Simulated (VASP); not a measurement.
CaGaSiH: equation of state with PBE

CaGaSiH:

```
Ga Ca Si H
1.0
     4.09110    0.00000    0.00000
    -2.04555    3.54300    0.00000
     0.00000    0.00000    4.76280
Ga Ca Si H
1 1 1 1
Direct
  0.00000 0.00000 0.55680
  0.33333 0.66667 0.00000
  0.66667 0.33333 0.43370
  0.00000 0.00000 0.92500
```

| Quantity | Value |
| --- | --- |
| Program | VASP 6.6.1 |
| Task | equation of state |
| Functional | PBE |
| Potentials or basis | VASP PAW PBE potentials, release 64 (Ga_d, Ca_sv, Si, H) |
| Cutoff | 520 eV |
| k mesh | 8 × 8 × 6 |
| Occupations | fermi-dirac, width 0.05 eV |
| Spin | no spin polarisation |

- Equilibrium volume: 17.32 Å³/atom
- Bulk modulus at fixed shape and positions: 62 GPa
- Pressure derivative of the bulk modulus: 4.2

Energy against volume, from the lowest point:
| volume (Å³/atom) | energy (meV/atom) |
| --- | --- |
| 16.223 | 14.94 |
| 16.569 | 6.75 |
| 16.914 | 1.88 |
| 17.259 | 0.00 |
| 17.604 | 0.83 |
| 17.949 | 4.08 |
| 18.294 | 9.54 |

All runs of the series together: 4.5 min on 1 thread of Intel(R) Xeon(R) 6975P-C (Granite Rapids), on a shared host.

Caveat: the cell was scaled at fixed shape and fractional positions, which overstates the stiffness of a crystal with free parameters, most of all of layers and chains.
